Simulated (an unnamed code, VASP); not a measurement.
# Al2O3 (Corundum) in two plane-wave programs

Wanted: the spread between two codes on one cell, functional and k mesh. The cell is taken from a series of runs on this material, whose earlier steps may have relaxed, scaled, displaced or heated it; both programs get it as it stands.

Calculated with the unnamed code; plane waves, with VASP 6.6.1 beside it; LDA and r2SCAN.

**1. The starting structure**

It takes space group R-3c (No. 167, trigonal). Conventional cell: a = 4.752 Å, b = 4.752 Å, c = 12.972 Å, α = 90.00°, β = 90.00°, γ = 120.00°. Nearest to Al lie 6 O at 1.85 to 1.97 Å. Nearest to O lie 4 Al at 1.85 to 1.97 Å. Farther neighbours and most contacts between anions are not listed.

**2. VASP: single point, LDA, pair 1**

With cell and atoms fixed, the geometry can't cause a difference; cores, projectors, grids and the points listed under the comparison can.

Lines of VASP's logs that name or quote its potential files are left out.

Input file INCAR:

```
SYSTEM = Al2O3
PREC = Accurate
ENCUT = 520
EDIFF = 1E-06
NELM = 120
ISMEAR = 0
SIGMA = 0.01
LREAL = .FALSE.
ALGO = Normal
GGA = PW92
NBANDS = 34
LORBIT = 11
LWAVE = .FALSE.
LCHARG = .FALSE.
ISIF = 2
LASPH = .TRUE.
GGA_COMPAT = .FALSE.
EFERMI = MIDGAP
KPAR = 2
```

Input file POSCAR:

```
Al2O3
1.0
    2.3761461920      1.3718686436      4.3239347811
   -2.3761461920      1.3718686436      4.3239347811
    0.0000000000     -2.7437372872      4.3239347811
Al O
4 6
Direct
    0.3519541723      0.3519541723      0.3519541723
    0.1480458277      0.1480458277      0.1480458277
    0.6480458277      0.6480458277      0.6480458277
    0.8519541723      0.8519541723      0.8519541723
    0.5564025971      0.9435974029      0.2500000000
    0.2500000000      0.5564025971      0.9435974029
    0.9435974029      0.2500000000      0.5564025971
    0.4435974029      0.0564025971      0.7500000000
    0.7500000000      0.4435974029      0.0564025971
    0.0564025971      0.7500000000      0.4435974029
```

Input file KPOINTS:

```
Automatic mesh
0
Gamma
4 4 4
0 0 0
```

PAW data sets: Al and O (LDA family, release 64).

The run is started by

```bash
> mpirun -np 2 vasp_std
```

Output:

```text
[banner, memory and clock lines left out]
running    2 mpi-ranks, on    1 nodes
 distrk:  each k-point on    1 cores,    2 groups
 distr:  one band on    1 cores,    1 groups

 POSCAR found type information on POSCAR AlO
 POSCAR found :  2 types and      10 ions
|                                                                             |
|               ----> ADVICE to this user running VASP <----                  |
|                                                                             |
|     You enforced a specific xc type in the INCAR file but a different       |
|     [... a line on the potential file left out ...]
|     I HOPE YOU KNOW WHAT YOU ARE DOING!                                     |
|                                                                             |

 LDA part: xc-table for (Slater(with rela. corr.)+PW92), standard interpolation
 POSCAR, INCAR and KPOINTS ok, starting setup
 FFT: planning ... GRIDC
 FFT: planning ... GRID_SOFT
 FFT: planning ... GRID
 WAVECAR not read
 entering main loop
       N       E                     dE             d eps       ncg     rms          rms(c)
DAV:   1     0.217480717254E+03    0.21748E+03   -0.25326E+04   884   0.134E+03
DAV:   2    -0.792086159357E+02   -0.29669E+03   -0.28609E+03  1130   0.290E+02
DAV:   3    -0.915211538524E+02   -0.12313E+02   -0.12272E+02  1144   0.610E+01
DAV:   4    -0.916103223498E+02   -0.89168E-01   -0.89099E-01  1104   0.599E+00
DAV:   5    -0.916111977230E+02   -0.87537E-03   -0.87508E-03  1102   0.592E-01    0.176E+01
DAV:   6    -0.833366616641E+02    0.82745E+01   -0.30281E+01  1074   0.292E+01    0.630E+00
DAV:   7    -0.832438329525E+02    0.92829E-01   -0.98034E-01  1060   0.473E+00    0.320E+00
DAV:   8    -0.831647406064E+02    0.79092E-01   -0.81470E-02  1086   0.212E+00    0.748E-01
DAV:   9    -0.831573790420E+02    0.73616E-02   -0.14871E-02  1134   0.634E-01    0.268E-01
DAV:  10    -0.831574316743E+02   -0.52632E-04   -0.50202E-04  1062   0.138E-01    0.598E-02
DAV:  11    -0.831574143082E+02    0.17366E-04   -0.11999E-04  1086   0.649E-02    0.253E-02
DAV:  12    -0.831574145197E+02   -0.21153E-06   -0.32339E-06  1040   0.124E-02
   1 F= -.83157415E+02 E0= -.83157415E+02  d E =0.000000E+00
```

OUTCAR, selected parts (step 2):

```text
ion  position               nearest neighbor table
   1  0.352  0.352  0.352-  10 1.85   8 1.85   9 1.85   5 1.97   7 1.97   6 1.97   2 2.65   3 2.79
                             3 2.79   3 2.79   2 3.22   2 3.22   2 3.22
   2  0.148  0.148  0.148-   9 1.85   8 1.85  10 1.85   5 1.97   7 1.97   6 1.97   1 2.65   4 2.79
                             4 2.79   4 2.79   1 3.22   1 3.22   1 3.22
   3  0.648  0.648  0.648-   7 1.85   5 1.85   6 1.85   8 1.97   9 1.97  10 1.97   4 2.65   1 2.79
                             1 2.79   1 2.79   4 3.22   4 3.22   4 3.22
   4  0.852  0.852  0.852-   6 1.85   5 1.85   7 1.85   8 1.97   9 1.97  10 1.97   3 2.65   2 2.79
                             2 2.79   2 2.79   3 3.22   3 3.22   3 3.22
   5  0.556  0.944  0.250-   3 1.85   4 1.85   1 1.97   2 1.97
   6  0.250  0.556  0.944-   4 1.85   3 1.85   1 1.97   2 1.97
   7  0.944  0.250  0.556-   3 1.85   4 1.85   1 1.97   2 1.97
   8  0.444  0.056  0.750-   1 1.85   2 1.85   3 1.97   4 1.97
   9  0.750  0.444  0.056-   2 1.85   1 1.85   3 1.97   4 1.97
  10  0.056  0.750  0.444-   1 1.85   2 1.85   3 1.97   4 1.97

  LATTYP: Found a trigonal (rhomboedric) cell.
 ALAT       =     5.1209868475
 COS(alpha) =     0.5694049937

 Subroutine GETGRP returns: Found 12 space group operations
 (whereof  6 operations were pure point group operations)

The static configuration has the point symmetry S_6 .
 The point group associated with its full space group is D_3d.

 Found     13 irreducible k-points:

   k-points           NKPTS =     13   k-points in BZ     NKDIM =     13   number of bands    NBANDS=     34

   dimension x,y,z NGX =    40 NGY =   40 NGZ =   40
   dimension x,y,z NGXF=    80 NGYF=   80 NGZF=   80

   ENCUT  =  520.0 eV  38.22 Ry    6.18 a.u.   9.52  9.52  9.52*2*pi/ulx,y,z

   NELECT =      48.0000    total number of electrons

 k-points in reciprocal lattice and weights: Automatic mesh
   0.00000000  0.00000000  0.00000000       0.016
   0.25000000  0.00000000  0.00000000       0.094
   0.50000000  0.00000000  0.00000000       0.047
   0.25000000  0.25000000  0.00000000       0.094
   0.50000000  0.25000000  0.00000000       0.188
  -0.25000000  0.25000000  0.00000000       0.094
   0.50000000  0.50000000  0.00000000       0.047
   0.25000000  0.25000000  0.25000000       0.031
   0.50000000  0.25000000  0.25000000       0.094
  -0.25000000  0.25000000  0.25000000       0.094
   0.50000000  0.50000000  0.25000000       0.094
  -0.25000000  0.50000000  0.25000000       0.094
   0.50000000  0.50000000  0.50000000       0.016

 average (electrostatic) potential at core
       1 -69.6428       2 -69.6428       3 -69.6428       4 -69.6428       5 -68.1728
       6 -68.1728       7 -68.1728       8 -68.1728       9 -68.1728      10 -68.1728

 E-fermi :   9.0045

 k-point     1 :       0.0000    0.0000    0.0000
  band No.  band energies     occupation
    ...
     20       5.3823      2.00000
     21       5.3823      2.00000
     22       5.8443      2.00000
     23       5.8443      2.00000
     24       5.8810      2.00000
     25      12.1281      0.00000
     26      14.8783      0.00000
     27      16.4669      0.00000
     28      17.2687      0.00000
     29      17.2687      0.00000
    ...

 k-point     2 :       0.2500    0.0000    0.0000
  band No.  band energies     occupation
    ...
     20       4.5478      2.00000
     21       5.1053      2.00000
     22       5.4319      2.00000
     23       5.7318      2.00000
     24       5.7693      2.00000
     25      13.3581      0.00000
     26      15.7942      0.00000
     27      15.8720      0.00000
     28      16.4784      0.00000
     29      16.7295      0.00000
    ...

 k-point     3 :       0.5000    0.0000    0.0000
  band No.  band energies     occupation
    ...
     20       4.5362      2.00000
     21       4.9612      2.00000
     22       4.9612      2.00000
     23       5.6065      2.00000
     24       5.6065      2.00000
     25      15.2401      0.00000
     26      15.2401      0.00000
     27      15.4281      0.00000
     28      15.4281      0.00000
     29      17.4485      0.00000
    ...

  Total       -1.8123297     -1.8123297     -1.9667287      0.0000000      0.0000000      0.0000000
  in kB      -34.3345779    -34.3345779    -37.2596660      0.0000000      0.0000000      0.0000000
  external PRESSURE =     -35.3096073 kB  Pullay stress =       0.0000000 kB

  energy-cutoff  :      520.00
  volume of cell :       84.57
      direct lattice vectors                 reciprocal lattice vectors
     2.376146192  1.371868644  4.323934781     0.210424763  0.121488794  0.077090278
    -2.376146192  1.371868644  4.323934781    -0.210424763  0.121488794  0.077090278
     0.000000000 -2.743737287  4.323934781     0.000000000 -0.242977587  0.077090278

 POSITION                                       TOTAL-FORCE (eV/Angst)
 -----------------------------------------------------------------------------------
      0.00000      0.00000      4.56548         0.000000      0.000000     -0.009393
      0.00000      0.00000      1.92042         0.000000      0.000000      0.009393
      0.00000      0.00000      8.40632         0.000000      0.000000      0.009393
      0.00000      0.00000     11.05138         0.000000      0.000000     -0.009393
     -0.92003      1.37187      7.56689        -0.083764      0.000000     -0.000000
     -0.72806     -1.48270      7.56689         0.041882     -0.072542     -0.000000
      1.64809      0.11084      7.56689         0.041882      0.072542     -0.000000
      0.92003     -1.37187      5.40492         0.083764      0.000000     -0.000000
      0.72806      1.48270      5.40492        -0.041882      0.072542     -0.000000
     -1.64809     -0.11084      5.40492        -0.041882     -0.072542     -0.000000
 -----------------------------------------------------------------------------------
    total drift:                                0.000000     -0.000000      0.000000

  FREE ENERGIE OF THE ION-ELECTRON SYSTEM (eV)
  ---------------------------------------------------
  free  energy   TOTEN  =       -83.1574145197 eV

  energy  without entropy=      -83.1574145197  energy(sigma->0) =      -83.15741452

 total charge
# of ion       s       p       d       tot
------------------------------------------
    1        0.319   0.417   0.000   0.736
    2        0.319   0.417   0.000   0.736
    3        0.319   0.417   0.000   0.736
    4        0.319   0.417   0.000   0.736
    5        1.536   3.628   0.000   5.165
    6        1.536   3.628   0.000   5.165
    7        1.536   3.628   0.000   5.165
    8        1.536   3.628   0.000   5.165
    9        1.536   3.628   0.000   5.165
   10        1.536   3.628   0.000   5.165
--------------------------------------------------
tot         10.492  23.438   0.000  33.930

[... 3 further parts left out ...]
```

The run ends at a pressure of -3.53 GPa, with forces up to 0.084 eV/Å.

**3. The unnamed code: single point, LDA, pair 1**

Unnamed-code runs on PAW files that the input asks for by source.

The same cell, functional (in two slightly different forms) and mesh now go to the unnamed code.

Input file input.yaml:

```yaml
crystal:
  lattice:
    - [2.376146192, 1.3718686436, 4.3239347811]
    - [-2.376146192, 1.3718686436, 4.3239347811]
    - [0.0, -2.7437372872, 4.3239347811]
  atoms:
    - { symbol: Al, position: [0.3519541723, 0.3519541723, 0.3519541723] }
    - { symbol: Al, position: [0.1480458277, 0.1480458277, 0.1480458277] }
    - { symbol: Al, position: [0.6480458277, 0.6480458277, 0.6480458277] }
    - { symbol: Al, position: [0.8519541723, 0.8519541723, 0.8519541723] }
    - { symbol: O, position: [0.5564025971, 0.9435974029, 0.25] }
    - { symbol: O, position: [0.25, 0.5564025971, 0.9435974029] }
    - { symbol: O, position: [0.9435974029, 0.25, 0.5564025971] }
    - { symbol: O, position: [0.4435974029, 0.0564025971, 0.75] }
    - { symbol: O, position: [0.75, 0.4435974029, 0.0564025971] }
    - { symbol: O, position: [0.0564025971, 0.75, 0.4435974029] }
kpoints:
  mp_grid: { grid: [4, 4, 4] }
hamiltonian:
  xc: lda
  pseudopotentials: { kind: paw, source: dft, frozen_core: stored }
scf:
  occupations: { method: fixed }
  lower_state_search: "off"
  convergence: { dr2_threshold: 1.0e-09 }
output:
  embedding: [{ level: hf }]
basis:
  ecutwfc: 1000
```

The run is started by

```bash
> dft run input.yaml --threads 24 --pin off --max-ram 44236MiB --backend cpu --events-out ev --progress --plain --runs-dir out
```

Output:

```text
Warning: <dir> the record states the generating functional pbe (its physics header spells it `PBE`), which answers neither for hamiltonian.xc's functional nor for the lda family's, and the run keeps its frozen core as the file was made (hamiltonian.pseudopotentials.frozen_core says where one is remade) — results may be inconsistent (PPs are generated against a specific XC)
Warning: <dir> the record states the generating functional pbe (its physics header spells it `PBE`), which answers neither for hamiltonian.xc's functional nor for the lda family's, and the run keeps its frozen core as the file was made (hamiltonian.pseudopotentials.frozen_core says where one is remade) — results may be inconsistent (PPs are generated against a specific XC)
Engine: dft, x86_64-unknown-linux-gnu
Pseudopotentials: kind: paw
Pseudopotential: Al, paw, valence charge 11, recommended cutoff 900 eV (normal), Al.paw
Pseudopotential: O, paw, valence charge 6, recommended cutoff 930 eV (normal), O.paw
Functional definition: SPW92
  exchange = slater_x
  correlation = pw_c
Crystal: 10 atoms, lattice volume = 84.570 Å³
Basis set: ecut = 1000 eV, 6083 PW (Γ)
Bands: 50, of which v1, the nominal top of the filled ones, is band 40 counted from 1 (39 counted from 0)
Symmetry: 12 space group operations
Space group: R-3c (ITA 167), of the structure as read, at distance tolerance 4.4e-5 Å
k-points: 13 of 64
Non-local potential: Al, projectors of the file, l = 0: 2, l = 1: 2, l = 2: 1
Non-local potential: O, projectors of the file, l = 0: 2, l = 1: 2, l = 2: 1
PAW form: soft (Blöchl's): semilocal exchange-correlation on the pseudo side does not see the compensation charge
PAW frozen core: Al, as the file was generated: the input asks for it (`frozen_core: stored`)
PAW frozen core: O, as the file was generated: the input asks for it (`frozen_core: stored`)
PAW one-centre angular grid: Al, 110 points (default); XC on 64 Gauss nodes
PAW one-centre angular grid: O, 110 points (default); XC on 64 Gauss nodes
Initial density: superposition of atomic densities (chi_scale 0.1, normalization cell, long waves kept (reshape's long-wave potential 0.01 eV rms))
Initial wavefunctions: pseudopotential atomic-orbital guess
Functional: x = slater, c = lda
SCF iter   1: F=—  HF=-12975.675590 eV  |F-HF|=—  |Δ(HF+E_count)|=         —  Δρ=8.68e-2  dr2=4.19e0  ethr=3.10e-3  ⟨swp⟩=5.3  Hψ=2497  notcnv=0  defer=82
preconditioner: auto → Resta (q_TF=auto, 2.703 Å⁻¹)  ε∞=3.5  [insulator: Δε(μ)=6.499 eV  Ē_g=17.697 eV  n_scr=26 (ndim 8)  ℏωp=28.0 eV  f_vac=0.000  ε∞_Penn≈3.5]
SCF iter   2: F=—  HF=-12974.542862 eV  |F-HF|=—  |Δ(HF+E_count)|=    1.13e0  Δρ=4.28e-2  dr2=9.56e-1  ethr=3.10e-3  ⟨swp⟩=2.9  Hψ=1306  notcnv=0  defer=87
SCF iter   3: F=—  HF=-12974.270069 eV  |F-HF|=—  |Δ(HF+E_count)|=   2.73e-1  Δρ=1.23e-2  dr2=1.21e-1  ethr=1.20e-3  ⟨swp⟩=3.9  Hψ=1166  notcnv=0  defer=103
SCF iter   4: F=—  HF=-12974.233689 eV  |F-HF|=—  |Δ(HF+E_count)|=   3.64e-2  Δρ=2.19e-3  dr2=3.18e-3  ethr=1.51e-4  ⟨swp⟩=2.5  Hψ=888  notcnv=0  defer=104
SCF iter   5: F=—  HF=-12974.233490 eV  |F-HF|=—  |Δ(HF+E_count)|=   1.99e-4  Δρ=8.04e-4  dr2=3.18e-4  ethr=3.98e-6  ⟨swp⟩=3.4  Hψ=948  notcnv=0  defer=104
SCF iter   6: F=—  HF=-12974.233551 eV  |F-HF|=—  |Δ(HF+E_count)|=   6.13e-5  Δρ=7.26e-5  dr2=2.76e-6  ethr=3.97e-7  ⟨swp⟩=2.1  Hψ=878  notcnv=0  defer=104
SCF iter   7: F=—  HF=-12974.233458 eV  |F-HF|=—  |Δ(HF+E_count)|=   9.28e-5  Δρ=1.07e-5  dr2=8.16e-8  ethr=3.45e-9  ⟨swp⟩=2.5  Hψ=921  notcnv=0  defer=96
SCF iter   8: F=—  HF=-12974.233458 eV  |F-HF|=—  |Δ(HF+E_count)|=   1.15e-8  Δρ=1.99e-6  dr2=1.95e-9  ethr=1.02e-10  ⟨swp⟩=2.0  Hψ=852  notcnv=0  defer=96
SCF iter   9: F=-12974.233458 eV  HF=-12974.233458 eV  |F-HF|=1.82e-12  |Δ(HF+E_count)|=  2.95e-10  Δρ=2.97e-7  dr2=3.49e-11  ethr=1.25e-12  ⟨swp⟩=14.5  Hψ=3092  notcnv=0
SCF 1 converged in 9 iterations: F = -12974.233458 eV  dr2 = 3.49e-11
  greatest PAW one-centre occupation: 0.988 electrons in one spin orbital (limit 2), on the Al atom at site 3 (counted from 0), in its partial waves of l = 0
Embedding: level 1/1
SCF converged after 9 iterations
Free energy (F): -12974.233458 eV
Harris-Foulkes:  -12974.233458 eV  (|F-HF|=1.82e-12)
Internal energy: -12974.233458 eV  (E = F + TS)
E sigma→0 (E₀):  -12974.233458 eV
Fermi energy:    9.064008 eV
--- Per-component energies (eV) ---
  E_band       = -1851.487720
  E_kinetic    = 2479.221188
  E_local      = -11236.284123  (includes V_loc(G=0)·N_el)
  E_nonlocal   = 1861.021451
  E_hartree    = 3210.833317
  E_xc         = -811.240734
  E_vxc        = -1056.665625  (∫ρ·V_xc dr)
  E_paw        = -1999.479566  (= ΣΔE_a)
  E_vpaw       = -320.446987  (= ΣTr[D̂ρ^β])
  E_aug_tail   = -0.000260  (compensation charges beyond the density's cutoff)
  E_ewald      = -6478.304732
  E_smearing   = -0.000000  (= −TS)
  E_closure    = 0.000000  (closes the sum)
  Σ components = -12974.233458   (vs F -12974.233458, Δ=0.00e0)
--- Band table (eV; the first three rows and the last of 13) ---
  k-point 0: bands = [... 36 lower, 8.5636, 9.0264, 9.0264, 9.0640, 15.3067, 18.0672, 19.6522, 20.4652, ... 6 higher]
  k-point 1: bands = [... 36 lower, 8.2874, 8.6135, 8.9137, 8.9517, 16.5375, 18.9815, 19.0585, 19.6652, ... 6 higher]
  k-point 2: bands = [... 36 lower, 8.1431, 8.1431, 8.7883, 8.7883, 18.4245, 18.4245, 18.6135, 18.6135, ... 6 higher]
  k-point 12: bands = [... 36 lower, 8.6831, 8.6831, 8.6831, 8.6831, 17.6791, 17.6791, 19.9400, 19.9400, ... 6 higher]
--- Embedding: other levels on nested regions, to first order at the run's own orbitals ---
  hf on the whole cell: 40 occupied orbitals
    hf − lda = -76.753059 eV: smooth +811.240734, one-centre +687.340055, exact exchange -1575.333848 eV
  E of the run      =    -12974.233458 eV
  E with the levels =    -13050.986517 eV; the forces and the stress are the run's own
```

Elapsed: 51 s, on 24 threads of Intel Xeon 6975P-C (Granite Rapids), shared host; peak memory 1.9 GiB.

The column dr2 measures how far the density is from self-consistency, as an energy; F and HF (Harris–Foulkes) agree once it is small.

**4. Side by side**

Known differences besides the potentials themselves: fixed occupations in the unnamed code, narrow Gaussian smearing in VASP; the data sets hold 80 valence electrons in the unnamed code (on PAW files that the input asks for by source) and 48 in VASP; the cutoff is 1000 eV in the unnamed code and 520 eV in VASP; VASP's log shows a relativistic correction to its local exchange, the unnamed code's none. Total energies have different zeros and are not compared.

Compared:

```csv
quantity,unnamed code,VASP,difference
gap on the k mesh (eV),6.243,6.247,-0.004
```

A gap on the mesh is an upper bound, since the band edges may lie between its points.

(Part 1 of 2 ends here.)

[Lines on the potential files, build, host, timing and source positions are cut from VASP's logs without a mark.]

[Logs are printed without paths, hosts, clocks, repeated set-up lines and the standing remarks that a program may print on its own settings, such as how far it seeks lower states.]

[Hosts, paths, dates, database ids (printed as entryN), source tags and the programs' standing remarks are cut or masked in the printed files.]

[VASP runs that did not converge can be left out without a line of their own.]
